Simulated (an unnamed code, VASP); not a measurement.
**Cross-check of SmS between VASP and the unnamed code**

One calculation is typed for both programs; each brings its own data sets and cutoff. How far apart do they land?

Main program and level: unnamed code; plane waves, with VASP 6.6.1 beside it; band structure at LDA, band structure at PBEsol and band structure at r2SCAN.

In doubt: a part-filled 4f shell, where there is one, can sit in one of many states, so energies may not be the lowest and differences between runs may mislead; derivatives with an open 4f shell can jump between states, which bears on forces and vibrations.

### 1. The structure

Symmetry: Fm-3m, No. 225, cubic system. The conventional cell has a = 5.662 Å, b = 5.662 Å, c = 5.662 Å, α = 90.00°, β = 90.00°, γ = 90.00°. Nearest to Sm lie 6 S at 2.83 Å. S has 6 Sm at 2.83 Å nearest. Farther neighbours and most contacts between anions are not listed.

### 2. The unnamed code: band structure, LDA

The unnamed code runs on its default PAW (the set named soft_2) files.

With cell and atoms fixed, the geometry can't cause a difference; cores, projectors, grids and the points listed under the comparison can.

The input, input.yaml:

```yaml
crystal:
  lattice:
    - [0.0, 2.8310008525, 2.8310008525]
    - [2.8310008525, 0.0, 2.8310008525]
    - [2.8310008525, 2.8310008525, 0.0]
  atoms:
    - { symbol: Sm, position: [0.5, 0.5, 0.5], spin: 5.0 }
    - { symbol: S, position: [0.0, 0.0, 0.0] }
hamiltonian:
  xc: lda
  pseudopotentials: { kind: paw }
magnetization:
  spin_polarized: true
kpoints:
  mp_grid: { grid: [4, 4, 4] }
  band_path:
    path:
      - [0.0, 0.0, 0.0]
      - [0.16667, 0.0, 0.16667]
      - [0.33333, 0.0, 0.33333]
      - [0.5, 0.0, 0.5]
      - [0.5, 0.08333, 0.58333]
      - [0.5, 0.18333, 0.68333]
      - [0.5, 0.25, 0.75]
      - [0.45, 0.3, 0.75]
      - [0.40833, 0.34167, 0.75]
      - [0.35, 0.35, 0.7]
      - [0.225, 0.225, 0.45]
      - [0.075, 0.075, 0.15]
      - [0.03333, 0.03333, 0.03333]
      - [0.23333, 0.23333, 0.23333]
      - [0.4, 0.4, 0.4]
      - [0.51667, 0.46667, 0.51667]
      - [0.55833, 0.38333, 0.55833]
      - [0.60833, 0.28333, 0.60833]
      - [0.60833, 0.25, 0.64167]
      - [0.55833, 0.25, 0.69167]
      - [0.51667, 0.25, 0.73333]
      - [0.5, 0.3, 0.7]
      - [0.5, 0.38333, 0.61667]
      - [0.5, 0.48333, 0.51667]
      - [0.475, 0.475, 0.55]
      - [0.425, 0.425, 0.65]
      - [0.38333, 0.38333, 0.73333]
      - [0.59167, 0.18333, 0.59167]
      - [0.55, 0.1, 0.55]
      - [0.5, 0.0, 0.5]
    npoints: 1
scf:
  occupations: { method: gaussian, width: 0.02 }
  n_extra_bands: 11
output:
  forces: true
  stress: true
  eigenvalues: true
```

Run with:

```console
$ dft run input.yaml --threads 2 --pin off --max-ram 4608MiB --backend cpu --events-out ev --progress --plain --runs-dir out
```

Numbers of over 12 decimals in the logs are rounded to 6 here.

Log:

```text
Warning: where this run starts from atoms, the 4f shell of Sm (site 0, from 0) starts with a moment of 5.22 μB, by Hund's first rule and in the place of the 5.00 μB that the deck gives it, the electrons of either spin spread evenly over its orbitals. The first iterations hold it so, then one of them chooses the order of the orbitals in the run's own bands; that SCF has its whole band count from the start. To start from spheres of the given moment, with no order chosen, type scf.initial_density.shell_occupations: []
scf.n_extra_bands = 11 over 11 filled bands (N_el = 22.0): the run solves 22 bands
Engine: dft, aarch64-unknown-linux-gnu
Pseudopotentials: kind: paw
Pseudopotential: Sm, paw, valence charge 16, recommended cutoff 420 eV (normal), Sm.paw
Pseudopotential: S, paw, valence charge 6, recommended cutoff 420 eV (normal), S.paw
Functional definition: SPW92
  exchange = slater_x
  correlation = pw_c
Crystal: 2 atoms, lattice volume = 45.378 Å³
Basis set: ecut = 420 eV, 893 PW (Γ)
Bands: 22, of which v1, the nominal top of the filled ones, is band 11 counted from 1 (10 counted from 0)
Symmetry: 48 space group operations
Space group: Fm-3m (ITA 225), of the structure as read, at distance tolerance 3.6e-5 Å
Magnetic group: BNS 225.116 (UNI 1618), of the structure as read, at distance tolerance 3.6e-5 Å
k-points: 8 of 64
Non-local potential: Sm, projectors of the file, l = 0: 3, l = 1: 2, l = 2: 2, l = 3: 3
Non-local potential: S, projectors of the file, l = 0: 2, l = 1: 2, l = 2: 2
PAW form: soft (Blöchl's): semilocal exchange-correlation on the pseudo side does not see the compensation charge
PAW frozen core: Sm, regenerated for the run's functional, and the local potential with it (the file was generated under x = pbe(κ = 0.804, μ = 0.219515), c = pbe(β = 0.066725))
PAW frozen core: S, regenerated for the run's functional, and the local potential with it (the file was generated under x = pbe(κ = 0.804, μ = 0.219515), c = pbe(β = 0.066725))
PAW one-centre angular grid: Sm, 590 points (default); XC on 64 Gauss nodes
PAW one-centre angular grid: S, 110 points (default); XC on 64 Gauss nodes
Initial density: superposition of atomic densities (chi_scale 0.1, normalization cell, long waves kept (reshape's long-wave potential 0.00 eV rms))
Initial wavefunctions: pseudopotential atomic-orbital guess
Functional: x = slater, c = lda
SCF iter   1: F=—  HF=-8925.980928 eV  |F-HF|=—  |Δ(HF+E_count)|=         —  Δρ=4.51e-2 (↑4.51e-2 ↓1.41e-2)  dr2=1.79e0  dr2_m=1.89e-1  M=5.719 μB ∫|m|=5.787 μB  β_m=0.30  ethr=3.10e-3  ⟨swp⟩=5.8  Hψ=1588  notcnv=0  defer=3
preconditioner: auto → none  [insulator: Δε(μ)=0.144 eV  Ē_g=12.408 eV  σ=0.020 eV  W_gap=0.75  n_scr=14 (ndim 8)  ℏωp=24.7 eV  f_vac=0.000  D(μ)=8.43/eV (n_scr^D=168)  ε∞_Penn≈4.9]
SCF iter   2: F=—  HF=-8923.051284 eV  |F-HF|=—  |Δ(HF+E_count)|=    2.93e0  Δρ=1.24e-2 (↑1.24e-2 ↓8.26e-3)  dr2=9.79e-2  dr2_m=3.06e-2  M=5.719 μB ∫|m|=5.772 μB  β_m=0.33  ethr=3.10e-3  ⟨swp⟩=2.9  Hψ=806  notcnv=0  defer=69
SCF iter   3: F=—  HF=-8922.814839 eV  |F-HF|=—  |Δ(HF+E_count)|=   2.36e-1  Δρ=8.41e-3 (↑8.41e-3 ↓5.47e-3)  dr2=3.36e-2  dr2_m=1.51e-2  M=5.719 μB ∫|m|=5.788 μB  β_m=0.56  ethr=4.45e-4  ⟨swp⟩=3.1  Hψ=660  notcnv=0  defer=69
SCF iter   4: F=—  HF=-8922.588496 eV  |F-HF|=—  |Δ(HF+E_count)|=   2.26e-1  Δρ=5.96e-3 (↑5.96e-3 ↓9.51e-4)  dr2=9.82e-3  dr2_m=4.49e-3  M=5.719 μB ∫|m|=5.831 μB  β_m=0.78  ethr=1.53e-4  ⟨swp⟩=2.9  Hψ=701  notcnv=0  defer=69
SCF iter   5: F=—  HF=-8922.492284 eV  |F-HF|=—  |Δ(HF+E_count)|=         —  Δρ=5.96e-3 (↑5.96e-3 ↓7.91e-4)  dr2=5.89e-3  dr2_m=3.93e-3  M=5.789 μB ∫|m|=5.904 μB  β_m=0.78  ethr=4.46e-5  ⟨swp⟩=3.1  Hψ=777  notcnv=0  defer=68
Mixer restart at iter 5: flushing history
iteration 5: the lowest order of the open f orbitals that was found in this iteration's bands is taken; the next order that was found lies 5 meV over it there
SCF iter   6: F=—  HF=-8922.461886 eV  |F-HF|=—  |Δ(HF+E_count)|=         —  Δρ=1.31e-2 (↑1.31e-2 ↓1.70e-3)  dr2=6.48e-2  dr2_m=1.97e-2  M=5.906 μB ∫|m|=6.028 μB  β_m=0.78  ethr=2.68e-5  ⟨swp⟩=2.9  Hψ=717  notcnv=0  defer=68
Mixer restart at iter 6: flushing history
SCF iter   7: F=—  HF=-8922.491299 eV  |F-HF|=—  |Δ(HF+E_count)|=         —  Δρ=1.72e-2 (↑1.72e-2 ↓3.08e-3)  dr2=1.76e-1  dr2_m=2.25e-2  M=5.880 μB ∫|m|=5.986 μB  β_m=0.78  ethr=2.68e-5  ⟨swp⟩=4.6  Hψ=996  notcnv=0  defer=67
Mixer restart at iter 7: flushing history
SCF iter   8: F=—  HF=-8922.565204 eV  |F-HF|=—  |Δ(HF+E_count)|=   7.39e-2  Δρ=2.43e-2 (↑2.43e-2 ↓4.79e-3)  dr2=3.68e-1  dr2_m=4.42e-2  M=5.906 μB ∫|m|=6.044 μB  β_m=0.38  ethr=2.68e-5  ⟨swp⟩=4.0  Hψ=1061  notcnv=0  defer=69
SCF iter   9: F=—  HF=-8922.467175 eV  |F-HF|=—  |Δ(HF+E_count)|=   9.80e-2  Δρ=7.72e-3 (↑7.72e-3 ↓1.56e-3)  dr2=3.71e-2  dr2_m=4.44e-3  M=5.906 μB ∫|m|=6.029 μB  β_m=0.70  ethr=2.68e-5  ⟨swp⟩=4.1  Hψ=894  notcnv=0  defer=65
SCF iter  10: F=—  HF=-8922.454822 eV  |F-HF|=—  |Δ(HF+E_count)|=   1.24e-2  Δρ=5.13e-4 (↑5.13e-4 ↓5.76e-5)  dr2=9.63e-5  dr2_m=2.78e-5  M=5.906 μB ∫|m|=6.024 μB  β_m=0.85  ethr=2.68e-5  ⟨swp⟩=2.9  Hψ=794  notcnv=0  defer=65
SCF iter  11: F=—  HF=-8922.454931 eV  |F-HF|=—  |Δ(HF+E_count)|=   1.09e-4  Δρ=2.49e-4 (↑2.49e-4 ↓9.07e-5)  dr2=2.29e-5  dr2_m=9.18e-6  M=5.906 μB ∫|m|=6.025 μB  β_m=0.85  ethr=4.38e-7  ⟨swp⟩=2.1  Hψ=586  notcnv=0  defer=65
SCF iter  12: F=—  HF=-8922.454941 eV  |F-HF|=—  |Δ(HF+E_count)|=   9.94e-6  Δρ=9.86e-5 (↑9.86e-5 ↓3.26e-5)  dr2=3.86e-6  dr2_m=1.36e-6  M=5.906 μB ∫|m|=6.025 μB  β_m=0.92  ethr=1.04e-7  ⟨swp⟩=2.1  Hψ=521  notcnv=0  defer=65
SCF iter  13: F=—  HF=-8922.454943 eV  |F-HF|=—  |Δ(HF+E_count)|=   2.44e-6  Δρ=1.90e-5 (↑1.90e-5 ↓1.36e-5)  dr2=3.53e-7  dr2_m=3.74e-8  M=5.906 μB ∫|m|=6.025 μB  β_m=0.78  ethr=1.75e-8  ⟨swp⟩=2.0  Hψ=510  notcnv=0  defer=65
SCF iter  14: F=—  HF=-8922.454943 eV  |F-HF|=—  |Δ(HF+E_count)|=   6.84e-8  Δρ=5.97e-6 (↑5.97e-6 ↓2.50e-6)  dr2=1.30e-8  dr2_m=5.80e-9  M=5.906 μB ∫|m|=6.025 μB  β_m=0.87  ethr=1.61e-9  ⟨swp⟩=2.4  Hψ=497  notcnv=0  defer=65
SCF iter  15: F=-8922.454943 eV  HF=-8922.454943 eV  |F-HF|=2.18e-8  |Δ(HF+E_count)|=   3.42e-8  Δρ=7.25e-6 (↑7.25e-6 ↓2.51e-7)  dr2=2.16e-8  dr2_m=5.51e-9  M=5.906 μB ∫|m|=6.025 μB  ethr=5.93e-11  ⟨swp⟩=8.1  Hψ=1751  notcnv=0
SCF 1 converged in 15 iterations: F = -8922.454943 eV  dr2 = 2.16e-8
  greatest PAW one-centre occupation: 0.990 electrons in one spin orbital (limit 2), on the Sm atom at site 0 (counted from 0), in its partial waves of l = 0
NSCF: frozen V_eff on 30 k-points
SCF converged after 15 iterations
Magnetization: 5.9062 μB (13.9531 up, 8.0469 down)
Absolute magnetization: 6.0247 μB (∫|ρ↑−ρ↓|, with the PAW one-centre terms)
Spin contamination: 0.0147 ħ² per cell (⟨S²⟩ above its minimum at these occupations)
Per-site moments (μB) at R_I (Å): [(5.579158, 1.167788), (-0.046759, 1.167788)]
Free energy (F): -8922.454943 eV
Harris-Foulkes:  -8922.454943 eV  (|F-HF|=2.18e-8)
Internal energy: -8922.452444 eV  (E = F + TS)
E sigma→0 (E₀):  -8922.453694 eV
Entropy (-TS):   -0.002499 eV (-1.249 meV/atom)
Fermi energy:    11.970500 eV
--- Per-component energies (eV) ---
  E_band       = 24.379573
  E_kinetic    = 447.348491
  E_local      = -1578.000777  (includes V_loc(G=0)·N_el)
  E_nonlocal   = 434.038102
  E_hartree    = 614.804902
  E_xc         = -273.952929
  E_vxc        = -283.653928  (∫ρ·V_xc dr)
  E_paw        = -6599.380163  (= ΣΔE_a)
  E_vpaw       = -224.969151  (= ΣTr[D̂ρ^β])
  E_aug_tail   = 0.000001  (compensation charges beyond the density's cutoff)
  E_ewald      = -1968.453375
  E_core_change = 1.143303  (= ΣΔE_core)
  E_smearing   = -0.002499  (= −TS)
  E_closure    = -0.000000  (closes the sum)
  Σ components = -8922.454943   (vs F -8922.454943, Δ=0.00e0)
--- Forces (eV/Å), atoms counted from 1 ---
  atom   1  Sm     0.00000000    -0.00000000    -0.00000000
  atom   2  S      0.00000000     0.00000000     0.00000000
  max |Σ_I F_I| component: 8.08e-29 eV/Å
--- Stress (GPa, compression-positive) ---
       -1.105244      -0.000000      -0.000000
       -0.000000      -1.105244       0.000000
       -0.000000       0.000000      -1.105244
  P = ⅓ Tr σ = -1.1052 GPa (-11.052 kbar)
--- Band table (eV; the first three rows and the last of 16) ---
  k-point 0 ↑: bands = [... 7 lower, 9.1673, 11.6319, 11.9783, 11.9783, 11.9783, 12.4221, 12.4221, 12.4221, ... 7 higher]
  k-point 1 ↑: bands = [... 7 lower, 8.3486, 11.5640, 11.8226, 11.8226, 11.9258, 11.9479, 11.9479, 11.9818, ... 7 higher]
  k-point 2 ↑: bands = [... 7 lower, 7.7486, 11.6298, 11.7559, 11.7559, 11.8582, 11.8582, 11.8851, 11.9853, ... 7 higher]
  k-point 7 ↓: bands = [... 7 lower, 8.5633, 13.8683, 13.8683, 15.4059, 15.4059, 15.4968, 15.5006, 15.6579, ... 7 higher]
```

It took 4.9 s on 2 threads of Arm Neoverse N1, shared host; peak memory 0.28 GiB.

Reading the cycles: dr2 is the Hartree energy of the density residual (eV), the measure of convergence; HF is the Harris–Foulkes estimate of the energy, which meets the free energy F at convergence.

[end of part 1 of 3]

[Lines on the potential files, build, host, timing and source positions are cut from VASP's logs without a mark.]

[Logs are printed without paths, hosts, clocks, repeated set-up lines and the standing remarks that a program may print on its own settings, such as how far it seeks lower states.]

[Hosts, paths, dates, database ids (printed as entryN), source tags and the programs' standing remarks are cut or masked in the printed files.]
